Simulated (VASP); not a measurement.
# BN: G0W0 on PBE, by tags set and frequency points

BN, P6_3mc (no. 186), 4 atoms in the cell. PBE, GW; PAW potentials N_GW, B_GW (PBE set).

| Tags set | Frequency points | Quasiparticle gap on the mesh (eV) | Gap of the starting point on the mesh (eV) | Quasiparticle gap at the zone centre (eV) | Starting gap at the zone centre (eV) | Correction of the gap between the band edges on the mesh (eV) | Time (s) |
|---|---|---|---|---|---|---|---|
| NOMEGA = 48, OMEGAMAX left out | 48 | 6.57 | 5.15 | 10.31 | 8.28 | 1.42 | 4.6 |
| NOMEGA = 48, OMEGAMAX = 30 | 48 | 6.58 | 5.15 | 10.31 | 8.28 | 1.43 | 4.7 |
| NOMEGA = 96, OMEGAMAX left out | 96 | 6.56 | 5.15 | 10.29 | 8.28 | 1.41 | 4.9 |
| NOMEGA = 96, OMEGAMAX = 30 | 96 | 6.57 | 5.15 | 10.30 | 8.28 | 1.41 | 5.0 |
| NOMEGA = 96, OMEGAMAX = 20 | 96 | 6.59 | 5.15 | 10.32 | 8.28 | 1.44 | 5.0 |
| NOMEGA = 96, OMEGAMAX = 60 | 96 | 6.58 | 5.15 | 10.31 | 8.28 | 1.42 | 5.0 |
| NOMEGA = 200, OMEGAMAX left out | 200 | 6.56 | 5.15 | 10.29 | 8.28 | 1.41 | 5.6 |
| NOMEGA = 200, OMEGAMAX = 30 | 200 | 6.57 | 5.15 | 10.29 | 8.28 | 1.42 | 5.7 |

Limits: band edges that lie off the 3 × 3 × 2 mesh are missed.

## Input of the first row

INCAR.step1:
```
ALGO = Normal
EDIFF = 1E-8
ENCUT = 500
GGA = PE
ISMEAR = 0
KPAR = 2
LASPH = True
LCHARG = False
LREAL = False
LWAVE = True
NELM = 150
PREC = Accurate
SIGMA = 0.05
```

INCAR.step2, as INCAR.step1 but for:
```
- ALGO = Normal
- NELM = 150
+ ALGO = Exact
+ ISTART = 1
+ LOPTICS = True
+ NBANDS = 116
+ NELM = 1
```

INCAR.step3:
```
ALGO = EVGW0
ENCUT = 500
ENCUTGW = 160
GGA = PE
ISMEAR = 0
ISTART = 1
KPAR = 2
LASPH = True
LCHARG = False
LREAL = False
LWAVE = False
NBANDS = 116
NBANDSGW = 12
NELMGW = 1
NOMEGA = 48
PREC = Accurate
PRECFOCK = Fast
SIGMA = 0.05
```

KPOINTS:
```
k-points
0
Gamma
  3 3 2
```

POSCAR:
```
BN
1.0
    2.5539396017      0.0000000000      0.0000000000
   -1.2769698009      2.2117765748      0.0000000000
    0.0000000000      0.0000000000      4.2268550000
N B
2 2
Direct
    0.3333333333      0.6666666667      0.1252760000
    0.6666666667      0.3333333333      0.6252760000
    0.3333333333      0.6666666667      0.4997240000
    0.6666666667      0.3333333333      0.9997240000
```

Commands (each step's output is kept before the next begins):
```
cat potpaw_PBE.64/N_GW/POTCAR potpaw_PBE.64/B_GW/POTCAR > POTCAR
cp INCAR.step1 INCAR
mpirun -np 4 vasp_std > vasp.out
cp INCAR.step2 INCAR
mpirun -np 4 vasp_std > vasp.out
cp INCAR.step3 INCAR
mpirun -np 4 vasp_std > vasp.out
```

Changes of the last row against the first:
```
(step 3)
- NOMEGA = 48
+ NOMEGA = 200
+ OMEGAMAX = 30
```

VASP 6.6.1 took 4.6 s on 4 cores (AMD EPYC 9R45 (Zen 5)), a shared host.
